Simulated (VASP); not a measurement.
# Ti3Ag (Pm-3m) in VASP: a series of runs, part 2 of 2

VASP 6.6.1. Earlier steps stand in the parts before.

## Step 3: Single point, PBEsol+D4

This run uses another cell than the first one, of 18.59 Å³/atom, 1.038 times its volume.

Contents of INCAR:

```
SYSTEM = Ti3Ag
PREC = Accurate ; ENCUT = 520
EDIFF = 1E-6 ; ISMEAR = 1
SIGMA = 0.1 ; LREAL = .FALSE.
LASPH = .TRUE. ; NELM = 60
ALGO = Normal ; ISIF = 2
LWAVE = .FALSE. ; LCHARG = .FALSE.
GGA = PS ; IVDW = 13
NBANDS = 32
```

Contents of KPOINTS:

```
Automatic mesh
0
G
  6 6 6
  0 0 0
```

Contents of POSCAR:

```
Ti3Ag
1.0
    4.2053168280      0.0000000000      0.0000000000
    0.0000000000      4.2053168280      0.0000000000
    0.0000000000      0.0000000000      4.2053168280
Ti Ag
3 1
Direct
    0.5000000000      0.5000000000      0.0000000000
    0.5000000000      0.0000000000      0.5000000000
    0.0000000000      0.5000000000      0.5000000000
    0.0000000000      0.0000000000      0.0000000000
```

Potentials or basis: VASP PAW PBE potentials, release 64 (Ti_sv, Ag).

On the command line:

```console
cat potpaw_PBE.64/Ti_sv/POTCAR potpaw_PBE.64/Ag/POTCAR > POTCAR
mpirun -np 1 vasp_std > vasp.out
```

OUTCAR:

```text
SYSTEM = Ti3Ag
   PREC = Accurate
   ENCUT = 520
   EDIFF = 1E-6
   ISMEAR = 1
   LREAL = .FALSE.
   LASPH = .TRUE.
   NELM = 60
   ISIF = 2
   GGA = PS
   IVDW = 13

 ion  position               nearest neighbor table
   1  0.500  0.500  0.000-   4 2.97   4 2.97   4 2.97   4 2.97
   2  0.500  0.000  0.500-   4 2.97   4 2.97   4 2.97   4 2.97
   3  0.000  0.500  0.500-   4 2.97   4 2.97   4 2.97   4 2.97
   4  0.000  0.000  0.000-   1 2.97   2 2.97   3 2.97   2 2.97   3 2.97   1 2.97   3 2.97   3 2.97
                             1 2.97   2 2.97   2 2.97   1 2.97

  LATTYP: Found a simple cubic cell.
 ALAT       =     4.2053168280

  Lattice vectors:

 A1 = (   4.2053168280,   0.0000000000,   0.0000000000)
 A2 = (   0.0000000000,   4.2053168280,   0.0000000000)
 A3 = (   0.0000000000,   0.0000000000,   4.2053168280)

Analysis of symmetry for initial positions (statically):
=====================================================================
 Subroutine PRICEL returns:
 Original cell was already a primitive cell.

 Routine SETGRP: Setting up the symmetry group for a
 simple cubic supercell.

 Subroutine GETGRP returns: Found 48 space group operations
 (whereof 48 operations were pure point group operations)
 out of a pool of 48 trial point group operations.

The static configuration has the point symmetry O_h .

Analysis of symmetry for dynamics (positions and initial velocities):
=====================================================================
 Subroutine PRICEL returns:
 Original cell was already a primitive cell.

 Routine SETGRP: Setting up the symmetry group for a
 simple cubic supercell.

 Subroutine GETGRP returns: Found 48 space group operations
 (whereof 48 operations were pure point group operations)
 out of a pool of 48 trial point group operations.

The dynamic configuration has the point symmetry O_h .

 Subroutine INISYM returns: Found 48 space group operations
 (whereof 48 operations are pure point group operations),
 and found     1 'primitive' translations

----------------------------------------------------------------------------------------

                                     Primitive cell

  volume of cell :      74.3697

  direct lattice vectors                    reciprocal lattice vectors
     4.205316828  0.000000000  0.000000000     0.237794212  0.000000000  0.000000000
     0.000000000  4.205316828  0.000000000     0.000000000  0.237794212  0.000000000
     0.000000000  0.000000000  4.205316828     0.000000000  0.000000000  0.237794212

  length of vectors
     4.205316828  4.205316828  4.205316828     0.237794212  0.237794212  0.237794212

  position of ions in fractional coordinates (direct lattice)
     0.500000000  0.500000000  0.000000000
     0.500000000  0.000000000  0.500000000
     0.000000000  0.500000000  0.500000000
     0.000000000  0.000000000  0.000000000

  ion indices of the primitive-cell ions
   primitive index   ion index
                 1           1
                 2           2
                 3           3
                 4           4

----------------------------------------------------------------------------------------

 KPOINTS: Automatic mesh

Automatic generation of k-mesh.
 Grid dimensions read from file:
 generate k-points for:    6    6    6

 Generating k-lattice:

  Cartesian coordinates                     Fractional coordinates (reciprocal lattice)
     0.039632369  0.000000000  0.000000000     0.166666667  0.000000000  0.000000000
     0.000000000  0.039632369  0.000000000     0.000000000  0.166666667  0.000000000
     0.000000000  0.000000000  0.039632369     0.000000000  0.000000000  0.166666667

  Length of vectors
     0.039632369  0.039632369  0.039632369

  Shift w.r.t. Gamma in fractional coordinates (k-lattice)
     0.000000000  0.000000000  0.000000000

 Subroutine IBZKPT returns following result:
 ===========================================

 Found     20 irreducible k-points:

 Following reciprocal coordinates:
            Coordinates               Weight
  0.000000  0.000000  0.000000      1.000000
  0.166667  0.000000  0.000000      6.000000
  0.333333  0.000000  0.000000      6.000000
  0.500000  0.000000  0.000000      3.000000
  0.166667  0.166667  0.000000     12.000000
  0.333333  0.166667  0.000000     24.000000
[... 12 lines left out ...]
  0.500000  0.500000  0.333333      6.000000
  0.500000  0.500000  0.500000      1.000000
   k-points           NKPTS =     20   k-points in BZ     NKDIM =     20   number of bands    NBANDS=     32
   number of dos      NEDOS =    301   number of ions     NIONS =      4
   total plane-waves  NPLWV =  32768
   dimension x,y,z NGX =    32 NGY =   32 NGZ =   32
   dimension x,y,z NGXF=    64 NGYF=   64 NGZF=   64
   ions per type =               3   1
   NGX,Y,Z   is equivalent  to a cutoff of  12.65, 12.65, 12.65 a.u.
   NGXF,Y,Z  is equivalent  to a cutoff of  25.30, 25.30, 25.30 a.u.
 SYSTEM =  Ti3Ag
   PREC   = accura    normal or accurate (medium, high low for compatibility)
   ISTART =      0    job   : 0-new  1-cont  2-samecut
   ICHARG =      2    charge: 1-file 2-atom 10-const
   ISPIN  =      1    spin polarized calculation?
   LNONCOLLINEAR =      F non collinear calculations
   LSORBIT =      F    spin-orbit coupling
   LASPH  =      T    aspherical Exc in radial PAW
   ENCUT  =  520.0 eV  38.22 Ry    6.18 a.u.   7.82  7.82  7.82*2*pi/ulx,y,z
   NELM   =     60;   NELMIN=  2; NELMDL= -5     # of ELM steps
   EDIFF  = 0.1E-05   stopping-criterion for ELM
   LREAL  =      F    real-space projection
   EDIFFG = 0.1E-04   stopping-criterion for IOM
   NSW    =      0    number of steps for IOM
   IBRION =     -1    ionic relax: 0-MD 1-quasi-New 2-CG
   NFREE  =      0    steps in history (QN), initial steepest desc. (CG)
   ISIF   =      2    stress and relaxation
   ISYM   =      2    0-nonsym 1-usesym 2-fastsym
   POTIM  = 0.5000    time-step for ionic-motion
   TEBEG  =    0.0;   TEEND  =   0.0 temperature during run
   PSTRESS=    0.0 pullay stress
   NELECT =      47.0000    total number of electrons
   NUPDOWN=      -1.0000    fix difference up-down
   EMIN   =  10.00;   EMAX   =-10.00  energy-range for DOS
   EFERMI =   0.00;   METHOD = LEGACY
   ISMEAR =     1;   SIGMA  =   0.10  broadening in eV -4-tet -1-fermi 0-gaus
   EFERMI_NEDOS =   21; number of points for ismear=-14 and -15
   IALGO  =     38    algorithm
   IMIX   =      4    mixing-type and parameters
     AMIX     =   0.40;   BMIX     =  1.00
     AMIX_MAG =   1.60;   BMIX_MAG =  1.00
  volume/ion in A,a.u.               =      18.59       125.47
  Fermi-wavevector in a.u.,A,eV,Ry     =   1.404889  2.654856 26.854003  1.973714
  Thomas-Fermi vector in A             =   2.527406
   LORBIT       =      0    0 simple, 1 ext, 2 COOP (PROOUT), +10 PAW based schemes
   GGA     = PS    functional components
   LHFCALC =     F    Hartree Fock is set to
   AEXX    =    0.0000 exact exchange contribution
   IVDW    =    13    specifies the selected vdW correction
   LEPSILON=     F    determine dielectric tensor
   LRPA    =     F    only Hartree local field effects (RPA)
 non-spin polarized calculation
 Methfessel and Paxton  Order N= 1 SIGMA  =   0.10
  energy-cutoff  :      520.00
  volume of cell :       74.37
 maximum number of plane-waves:      2016
 NGX is ok and might be reduce to    32
   NGX = 15   NGY = 15   NGZ = 15

 number of electron      46.9999997 magnetization

 Free energy of the ion-electron system (eV)
  ---------------------------------------------------
  ext. energy  EPLUGINS =         0.00000000
  ---------------------------------------------------
  free energy    TOTEN  =       -27.69827713 eV

  energy without entropy =      -27.69827168  energy(sigma->0) =      -27.69827532

 E-fermi :   7.3845     XC(G=0): -11.4709

 val. band max:        7.3600001643   @ k =   0.3333   0.3333   0.3333
 cond. band min:       7.4153564780   @ k =   0.5000   0.3333   0.3333
 fundamental gap:      0.0553563138
 Fermi energy:         7.3844860705

 k-point     1 :       0.0000    0.0000    0.0000
  band No.  band energies     occupation
      1     -49.2914      2.00000
      2     -49.1988      2.00000
      3     -49.1988      2.00000
      4     -25.7541      2.00000
      5     -25.7541      2.00000
      6     -25.7541      2.00000
[... 689 lines left out ...]
     31       9.3948      0.00000
     32       9.7066      0.00000

------------------------ aborting loop because EDIFF is reached ----------------------------------------

  DFT-D4 for vdW energy calculation

  Edisp (eV):   -0.59266

  FORCE on cell =-STRESS in cart. coord.  units (eV):
  Direction    XX          YY          ZZ          XY          YZ          ZX
  --------------------------------------------------------------------------------------
  -------------------------------------------------------------------------------------
  Total      -6.18744    -6.18744    -6.18744     0.00000     0.00000     0.00000
  in kB    -133.29860  -133.29860  -133.29860     0.00000     0.00000     0.00000
  external pressure =     -133.30 kB  Pullay stress =        0.00 kB

 VOLUME and BASIS-vectors are now :
 -----------------------------------------------------------------------------
  energy-cutoff  :      520.00
  volume of cell :       74.37
      direct lattice vectors                 reciprocal lattice vectors
     4.205316828  0.000000000  0.000000000     0.237794212  0.000000000  0.000000000
     0.000000000  4.205316828  0.000000000     0.000000000  0.237794212  0.000000000
     0.000000000  0.000000000  4.205316828     0.000000000  0.000000000  0.237794212

 POSITION                                       TOTAL-FORCE (eV/Angst)
 -----------------------------------------------------------------------------------
      2.10266      2.10266      0.00000         0.000000      0.000000      0.000000
      2.10266      0.00000      2.10266         0.000000      0.000000      0.000000
      0.00000      2.10266      2.10266         0.000000      0.000000      0.000000
      0.00000      0.00000      0.00000         0.000000      0.000000      0.000000
 -----------------------------------------------------------------------------------
    total drift:                                0.000000     -0.000000     -0.000000

  FREE ENERGIE OF THE ION-ELECTRON SYSTEM (eV)
  ---------------------------------------------------
  free  energy   TOTEN  =       -28.2909341991 eV

  energy  without entropy=      -28.2909287498  energy(sigma->0) =      -28.29093238
```

Run time: 52 s. Hardware: 1 thread of Intel Xeon Platinum 8375C at 2.90GHz (Ice Lake), shared host; peak memory 0.19 GiB.

What came out:

```
Free energy                : -28.2909 eV
Pressure                   : -13.3 GPa
Band gap on the k mesh     : none (metal or under the smearing width)
Dispersion energy per atom : -0.148 eV
```

Caveat: the PAW data sets were made with another functional, which shifts forces and pressure a little; pairwise dispersion overbinds metals, which lowers pressure and volume.

## Step 4: Single point, PBEsol+D4

This run uses another cell than the first one, of 19.28 Å³/atom, 1.077 times its volume.

Contents of INCAR:

```
PREC = Accurate
ENCUT = 520
EDIFF = 1E-7
ISMEAR = 1
SIGMA = 0.1
LREAL = False
LASPH = True
NELM = 60
ALGO = Normal
ISIF = 2
LWAVE = False
LCHARG = False
GGA = PS
IVDW = 13
NBANDS = 32
```

Contents of KPOINTS:

```
Automatic mesh
0
Gamma
  6 6 6
```

Contents of POSCAR:

```
Ti3Ag
1.0
    4.2566062344      0.0000000000      0.0000000000
    0.0000000000      4.2566062344      0.0000000000
    0.0000000000      0.0000000000      4.2566062344
Ti Ag
3 1
Direct
    0.5000000000      0.5000000000      0.0000000000
    0.5000000000      0.0000000000      0.5000000000
    0.0000000000      0.5000000000      0.5000000000
    0.0000000000      0.0000000000      0.0000000000
```

On the command line:

```console
cat potpaw_PBE.64/Ti_sv/POTCAR potpaw_PBE.64/Ag/POTCAR > POTCAR
mpirun -np 1 vasp_std > vasp.out
```

Run time: 65 s. Hardware: 1 thread of Intel Xeon Platinum 8375C at 2.90GHz (Ice Lake), shared host; peak memory 0.19 GiB.

It converged, with:

```
Free energy                : -28.0428 eV
Pressure                   : -15.6 GPa
Band gap on the k mesh     : none (metal or under the smearing width)
Dispersion energy per atom : -0.143 eV
```

Levels at points of the mesh, in eV from the Fermi level:
```csv
k point,band 20,band 21,band 22,band 23,band 24,band 25,band 26,band 27,band 28,band 29
"(0.00, 0.00, 0.00)",-0.44,-0.44,-0.44,-0.12,-0.12,1.94,1.94,1.94,2.14,2.14
"(0.50, 0.00, 0.00)",-1.36,-0.50,-0.50,-0.47,0.68,0.68,0.70,0.97,1.46,1.70
"(0.50, 0.50, 0.00)",-2.25,-1.20,-0.50,-0.28,-0.01,-0.01,0.91,0.91,1.42,1.48
"(0.50, 0.50, 0.50)",-1.00,-1.00,0.12,0.12,0.12,0.51,0.64,0.64,0.64,1.92
```

Caveat: so large a pressure means that the cell lies far from this level's equilibrium, or that cutoff or potentials fall short; the potentials were made for another functional, which shifts forces and pressure; pairwise dispersion overbinds metals, which lowers pressure and volume.

## Step 5: The runs side by side

```tsv
cell	gap on the mesh (eV)	pressure (GPa)
Pm-3m, 17.9 Å³/atom	none	-10.5
Pm-3m, 18.59 Å³/atom	none	-13.3
Pm-3m, 19.28 Å³/atom	none	-15.6
```

Alike in all rows: task single point; level PBEsol+D4; potentials or basis VASP PAW PBE potentials, release 64 (Ti_sv, Ag); no spin polarisation; k mesh 6 × 6 × 6; cutoff (eV) 520; smearing methfessel-paxton 0.1 eV.

Every run on the cell as given and a fine mesh finds a metal.

Caveats: pairwise dispersion overbinds metals, which lowers pressure and volume; the PAW data sets were made with another functional, which shifts forces and pressure a little (some runs); so large a pressure means that the cell lies far from this level's equilibrium, or that cutoff or potentials fall short (some runs); the potentials were made for another functional, which shifts forces and pressure (some runs).

Total energies depend on the potentials used, so only differences within one code and one set of settings carry meaning.
